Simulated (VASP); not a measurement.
# TiAu (Pm-3m) in VASP: further runs

TiAu is run at these levels: PBEsol; tasks: single point.

Program: VASP 6.6.1. These are calculated values, not measurements. Logs are shortened: lines on timing, memory, paths and dates and some standing lists are left out, and cuts for length are marked.

### 1 The cell of the first run

It takes space group Pm-3m (No. 221, cubic). The conventional cell has a = 3.254 Å, b = 3.254 Å, c = 3.254 Å, α = 90.00°, β = 90.00°, γ = 90.00°. Within 3.7 Å of Ti (site symmetry m-3m) lie 8 Au at 2.82 Å and 6 Ti at 3.25 Å. Within 3.7 Å of Au (site symmetry m-3m) lie 8 Ti at 2.82 Å and 6 Au at 3.25 Å.

### 2 Single point, PBEsol

INCAR reads:

```
PREC = Accurate
ENCUT = 500
EDIFF = 1E-6
ISMEAR = -1
SIGMA = 0.1
LREAL = F
LASPH = T
NELM = 120
ALGO = Normal
ISIF = 2
LWAVE = F
LCHARG = T
GGA = PS
LELF = T
LVHAR = T
NBANDS = 18
GGA_COMPAT = F
```

KPOINTS reads:

```
Automatic mesh
0
Gamma
  10 10 10
```

POSCAR reads:

```
TiAu
1.0
    3.2540000000      0.0000000000      0.0000000000
    0.0000000000      3.2540000000      0.0000000000
    0.0000000000      0.0000000000      3.2540000000
Ti Au
1 1
Direct
    0.5000000000      0.5000000000      0.5000000000
    0.0000000000      0.0000000000      0.0000000000
```

Potentials or basis: VASP PAW PBE potentials, release 64 (Ti_sv, Au).

Run with:

```console
$ cat potpaw_PBE.64/Ti_sv/POTCAR potpaw_PBE.64/Au/POTCAR > POTCAR
$ mpirun -np 1 vasp_std > vasp.out
```

OUTCAR:

```text
PREC = Accurate
   ENCUT = 500
   EDIFF = 1E-6
   ISMEAR = -1
   LREAL = F
   LASPH = T
   NELM = 120
   ISIF = 2
   GGA = PS

 ion  position               nearest neighbor table
   1  0.500  0.500  0.500-   2 2.82   2 2.82   2 2.82   2 2.82   2 2.82   2 2.82   2 2.82   2 2.82

   2  0.000  0.000  0.000-   1 2.82   1 2.82   1 2.82   1 2.82   1 2.82   1 2.82   1 2.82   1 2.82

  LATTYP: Found a simple cubic cell.
 ALAT       =     3.2540000000

  Lattice vectors:

 A1 = (   3.2540000000,   0.0000000000,   0.0000000000)
 A2 = (   0.0000000000,   3.2540000000,   0.0000000000)
 A3 = (   0.0000000000,   0.0000000000,   3.2540000000)

Analysis of symmetry for initial positions (statically):
=====================================================================
 Subroutine PRICEL returns:
 Original cell was already a primitive cell.

 Routine SETGRP: Setting up the symmetry group for a
 simple cubic supercell.

 Subroutine GETGRP returns: Found 48 space group operations
 (whereof 48 operations were pure point group operations)
 out of a pool of 48 trial point group operations.

The static configuration has the point symmetry O_h .

Analysis of symmetry for dynamics (positions and initial velocities):
=====================================================================
 Subroutine PRICEL returns:
 Original cell was already a primitive cell.

 Routine SETGRP: Setting up the symmetry group for a
 simple cubic supercell.

 Subroutine GETGRP returns: Found 48 space group operations
 (whereof 48 operations were pure point group operations)
 out of a pool of 48 trial point group operations.

The dynamic configuration has the point symmetry O_h .

 Subroutine INISYM returns: Found 48 space group operations
 (whereof 48 operations are pure point group operations),
 and found     1 'primitive' translations

----------------------------------------------------------------------------------------

                                     Primitive cell

  volume of cell :      34.4550

  direct lattice vectors                    reciprocal lattice vectors
     3.254000000  0.000000000  0.000000000     0.307314075  0.000000000  0.000000000
     0.000000000  3.254000000  0.000000000     0.000000000  0.307314075  0.000000000
     0.000000000  0.000000000  3.254000000     0.000000000  0.000000000  0.307314075

  length of vectors
     3.254000000  3.254000000  3.254000000     0.307314075  0.307314075  0.307314075

  position of ions in fractional coordinates (direct lattice)
     0.500000000  0.500000000  0.500000000
     0.000000000  0.000000000  0.000000000

  ion indices of the primitive-cell ions
   primitive index   ion index
                 1           1
                 2           2

----------------------------------------------------------------------------------------

 KPOINTS: Automatic mesh

Automatic generation of k-mesh.
 Grid dimensions read from file:
 generate k-points for:   10   10   10

 Generating k-lattice:

  Cartesian coordinates                     Fractional coordinates (reciprocal lattice)
     0.030731407  0.000000000  0.000000000     0.100000000  0.000000000  0.000000000
     0.000000000  0.030731407  0.000000000     0.000000000  0.100000000  0.000000000
     0.000000000  0.000000000  0.030731407     0.000000000  0.000000000  0.100000000

  Length of vectors
     0.030731407  0.030731407  0.030731407

  Shift w.r.t. Gamma in fractional coordinates (k-lattice)
     0.000000000  0.000000000  0.000000000

 Subroutine IBZKPT returns following result:
 ===========================================

 Found     56 irreducible k-points:

 Following reciprocal coordinates:
            Coordinates               Weight
  0.000000  0.000000  0.000000      1.000000
  0.100000  0.000000  0.000000      6.000000
  0.200000  0.000000  0.000000      6.000000
  0.300000  0.000000  0.000000      6.000000
  0.400000  0.000000  0.000000      6.000000
  0.500000  0.000000  0.000000      3.000000
[... 16 lines left out ...]
  0.200000  0.100000  0.100000     24.000000
  0.300000  0.100000  0.100000     24.000000
 [... further k-points ...]
   k-points           NKPTS =     56   k-points in BZ     NKDIM =     56   number of bands    NBANDS=     18
   number of dos      NEDOS =    301   number of ions     NIONS =      2
   total plane-waves  NPLWV =  13824
   dimension x,y,z NGX =    24 NGY =   24 NGZ =   24
   dimension x,y,z NGXF=    48 NGYF=   48 NGZF=   48
   ions per type =               1   1
   NGX,Y,Z   is equivalent  to a cutoff of  12.26, 12.26, 12.26 a.u.
   NGXF,Y,Z  is equivalent  to a cutoff of  24.52, 24.52, 24.52 a.u.
 SYSTEM =  unknown system
   PREC   = accura    normal or accurate (medium, high low for compatibility)
   ISTART =      0    job   : 0-new  1-cont  2-samecut
   ICHARG =      2    charge: 1-file 2-atom 10-const
   ISPIN  =      1    spin polarized calculation?
   LNONCOLLINEAR =      F non collinear calculations
   LSORBIT =      F    spin-orbit coupling
   LASPH  =      T    aspherical Exc in radial PAW
   ENCUT  =  500.0 eV  36.75 Ry    6.06 a.u.   5.93  5.93  5.93*2*pi/ulx,y,z
   NELM   =    120;   NELMIN=  2; NELMDL= -5     # of ELM steps
   EDIFF  = 0.1E-05   stopping-criterion for ELM
   LREAL  =      F    real-space projection
[... 7 lines left out ...]
   TEBEG  =    0.0;   TEEND  =   0.0 temperature during run
   PSTRESS=    0.0 pullay stress
   NELECT =      23.0000    total number of electrons
   NUPDOWN=      -1.0000    fix difference up-down
   EMIN   =  10.00;   EMAX   =-10.00  energy-range for DOS
   EFERMI =   0.00;   METHOD = LEGACY
   ISMEAR =    -1;   SIGMA  =   0.10  broadening in eV -4-tet -1-fermi 0-gaus
   EFERMI_NEDOS =   21; number of points for ismear=-14 and -15
   IALGO  =     38    algorithm
   IMIX   =      4    mixing-type and parameters
     AMIX     =   0.40;   BMIX     =  1.00
     AMIX_MAG =   1.60;   BMIX_MAG =  1.00
  volume/ion in A,a.u.               =      17.23       116.26
  Fermi-wavevector in a.u.,A,eV,Ry     =   1.430759  2.703743 27.852106  2.047072
  Thomas-Fermi vector in A             =   2.550570
   LORBIT       =      0    0 simple, 1 ext, 2 COOP (PROOUT), +10 PAW based schemes
   GGA     = PS    functional components
   LHFCALC =     F    Hartree Fock is set to
   AEXX    =    0.0000 exact exchange contribution
   IVDW    =     0    specifies the selected vdW correction
   LEPSILON=     F    determine dielectric tensor
   LRPA    =     F    only Hartree local field effects (RPA)
 non-spin polarized calculation
  energy-cutoff  :      500.00
  volume of cell :       34.46
 maximum number of plane-waves:       912
 NGX is ok and might be reduce to    24
   NGX = 11   NGY = 11   NGZ = 11

 number of electron      23.0000002 magnetization

 Free energy of the ion-electron system (eV)
  ---------------------------------------------------
  ext. energy  EPLUGINS =         0.00000000
  ---------------------------------------------------
  free energy    TOTEN  =       -12.97663644 eV

  energy without entropy =      -12.86620184  energy(sigma->0) =      -12.92141914

 E-fermi :   9.1576     XC(G=0): -12.2612

 val. band max:        9.1478542320   @ k =   0.2000   0.1000   0.0000
 cond. band min:       9.1608374463   @ k =   0.3000   0.3000   0.2000
 fundamental gap:      0.0129832143
 Fermi energy:         9.1576374804

 k-point     1 :       0.0000    0.0000    0.0000
  band No.  band energies     occupation
      1     -48.0857      2.00000
      2     -24.3610      2.00000
      3     -24.3610      2.00000
      4     -24.3610      2.00000
      5       0.4831      2.00000
      6       2.9567      2.00000
[... 10 lines left out ...]
     17      15.8530      0.00000
     18      15.8530      0.00000

 k-point     2 :       0.1000    0.0000    0.0000
  band No.  band energies     occupation
      1     -48.0846      2.00000
      2     -24.3736      2.00000
      3     -24.3603      2.00000
      4     -24.3603      2.00000
      5       0.6573      2.00000
      6       3.0073      2.00000
[... 10 lines left out ...]
     17      16.3273      0.00000
     18      16.3273      0.00000

 k-point     3 :       0.2000    0.0000    0.0000
  band No.  band energies     occupation
      1     -48.0818      2.00000
      2     -24.4066      2.00000
      3     -24.3584      2.00000
      4     -24.3584      2.00000
      5       1.1499      2.00000
      6       3.1463      2.00000
[... 10 lines left out ...]
     17      17.5180      0.00000
     18      17.5180      0.00000

 k-point     4 :       0.3000    0.0000    0.0000
  band No.  band energies     occupation
      1     -48.0784      2.00000
      2     -24.4471      2.00000
      3     -24.3561      2.00000
      4     -24.3561      2.00000
      5       1.8436      2.00000
      6       3.3337      2.00000
[... 10 lines left out ...]
     17      19.1006      0.00000
     18      19.1006      0.00000

 k-point     5 :       0.4000    0.0000    0.0000
  band No.  band energies     occupation
      1     -48.0756      2.00000
      2     -24.4797      2.00000
      3     -24.3542      2.00000
      4     -24.3542      2.00000
      5       2.4657      2.00000
      6       3.5014      2.00000
[... 10 lines left out ...]
     17      20.8416      0.00000
     18      20.8416      0.00000

 k-point     6 :       0.5000    0.0000    0.0000
  band No.  band energies     occupation
      1     -48.0745      2.00000
      2     -24.4920      2.00000
      3     -24.3535      2.00000
      4     -24.3535      2.00000
      5       2.7043      2.00000
      6       3.5702      2.00000
[... 307 lines left out ...]
 k-point    21 :       0.5000    0.5000    0.0000
  band No.  band energies     occupation
      1     -48.0649      2.00000
      2     -24.4699      2.00000
      3     -24.4699      2.00000
      4     -24.3406      2.00000
      5       2.7709      2.00000
      6       2.8795      2.00000
[... 10 lines left out ...]
     17      14.1357      0.00000
     18      16.5279      0.00000

 k-point    22 :       0.1000    0.1000    0.1000
  band No.  band energies     occupation
      1     -48.0825      2.00000
      2     -24.3741      2.00000
      3     -24.3708      2.00000
      4     -24.3708      2.00000
      5       0.9963      2.00000
      6       3.1790      2.00000
[... 10 lines left out ...]
     17      15.8344      0.00000
     18      15.8344      0.00000

 k-point    23 :       0.2000    0.1000    0.1000
  band No.  band energies     occupation
      1     -48.0798      2.00000
      2     -24.4044      2.00000
      3     -24.3701      2.00000
      4     -24.3689      2.00000
      5       1.4676      2.00000
      6       3.3012      2.00000
[... 10 lines left out ...]
     17      16.5777      0.00000
     18      16.9383      0.00000

 k-point    24 :       0.3000    0.1000    0.1000
  band No.  band energies     occupation
      1     -48.0764      2.00000
      2     -24.4440      2.00000
      3     -24.3668      2.00000
      4     -24.3665      2.00000
      5       2.1166      2.00000
      6       3.4661      2.00000
[... 10 lines left out ...]
     17      17.6591      0.00000
     18      18.3480      0.00000

 [... further k-points ...]

------------------------ aborting loop because EDIFF is reached ----------------------------------------

  FORCE on cell =-STRESS in cart. coord.  units (eV):
  Direction    XX          YY          ZZ          XY          YZ          ZX
  --------------------------------------------------------------------------------------
  -------------------------------------------------------------------------------------
  Total       -1.0397932     -1.0397932     -1.0397932     -0.0000000     -0.0000000      0.0000000
  in kB      -48.3509384    -48.3509384    -48.3509384     -0.0000000     -0.0000000      0.0000000
  external PRESSURE =     -48.3509384 kB  Pullay stress =       0.0000000 kB

 VOLUME and BASIS-vectors are now :
 -----------------------------------------------------------------------------
  energy-cutoff  :      500.00
  volume of cell :       34.46
      direct lattice vectors                 reciprocal lattice vectors
     3.254000000  0.000000000  0.000000000     0.307314075  0.000000000  0.000000000
     0.000000000  3.254000000  0.000000000     0.000000000  0.307314075  0.000000000
     0.000000000  0.000000000  3.254000000     0.000000000  0.000000000  0.307314075

 POSITION                                       TOTAL-FORCE (eV/Angst)
 -----------------------------------------------------------------------------------
      1.62700      1.62700      1.62700         0.000000      0.000000      0.000000
      0.00000      0.00000      0.00000         0.000000      0.000000      0.000000
 -----------------------------------------------------------------------------------
    total drift:                                0.000000      0.000000     -0.000000

  FREE ENERGIE OF THE ION-ELECTRON SYSTEM (eV)
  ---------------------------------------------------
  free  energy   TOTEN  =       -12.9766364431 eV

  energy  without entropy=      -12.8662018367  energy(sigma->0) =      -12.92141914
```

Run time: 20 s. Hardware: 1 thread of Intel Xeon (Emerald Rapids), shared host; peak memory 0.16 GiB.

Results:

```
Free energy            : -12.9766 eV
Pressure               : -4.8 GPa
Band gap on the k mesh : zero (an odd number of electrons rules out a gap without spin polarisation)
```

Caveat: the cell stands under tension; the PAW data sets were made with another functional, which shifts forces and pressure a little; spin-orbit coupling is left out, which moves the levels of the heavy elements.

### 3 Single point, PBEsol

INCAR reads:

```
SYSTEM = TiAu
PREC = Accurate ; ENCUT = 500
EDIFF = 1E-6 ; ISMEAR = -1
SIGMA = 0.1 ; LREAL = .False.
LASPH = .True. ; NELM = 120
ALGO = Normal ; ISIF = 2
LWAVE = .False. ; LCHARG = .True.
GGA = PS ; LELF = .True.
LVHAR = .True. ; NBANDS = 18
GGA_COMPAT = .False.
```

KPOINTS reads:

```
Automatic mesh
0
Gamma
  10 10 10
  0 0 0
```

POSCAR is that of step 2.

Potentials or basis: VASP PAW PBE potentials, release 64 (Ti_sv, Au).

Run with:

```console
$ cat potpaw_PBE.64/Ti_sv/POTCAR potpaw_PBE.64/Au/POTCAR > POTCAR
$ mpirun -np 1 vasp_std > vasp.out
```

Run time: 22 s. Hardware: 1 thread of Intel Xeon (Emerald Rapids), shared host; peak memory 0.16 GiB.

The run converged. Its results:

```
Free energy            : -12.9766 eV
Pressure               : -4.8 GPa
Band gap on the k mesh : zero (an odd number of electrons rules out a gap without spin polarisation)
```

Levels at points of the mesh, in eV from the Fermi level:
```
           k point  band 8  band 9  band 10  band 11  band 12  band 13  band 14  band 15  band 16  band 17
(0.00, 0.00, 0.00)   -4.34   -4.34    -4.34     0.29     0.29     1.96     1.96     1.96     6.70     6.70
(0.50, 0.00, 0.00)   -4.72   -4.05    -3.87    -2.40    -0.77     0.26     0.26     1.44     2.59    12.88
(0.50, 0.50, 0.00)   -5.15   -3.31    -2.06    -0.32    -0.32     0.71     1.94     1.94     2.15     4.98
(0.50, 0.50, 0.50)   -3.27   -3.27    -1.89    -1.89    -1.89     2.21     2.21     2.31     7.53     7.53
```

Caveat: the cell stands under tension; the PAW data sets were made with another functional, which shifts forces and pressure a little; spin-orbit coupling is left out, which moves the levels of the heavy elements.
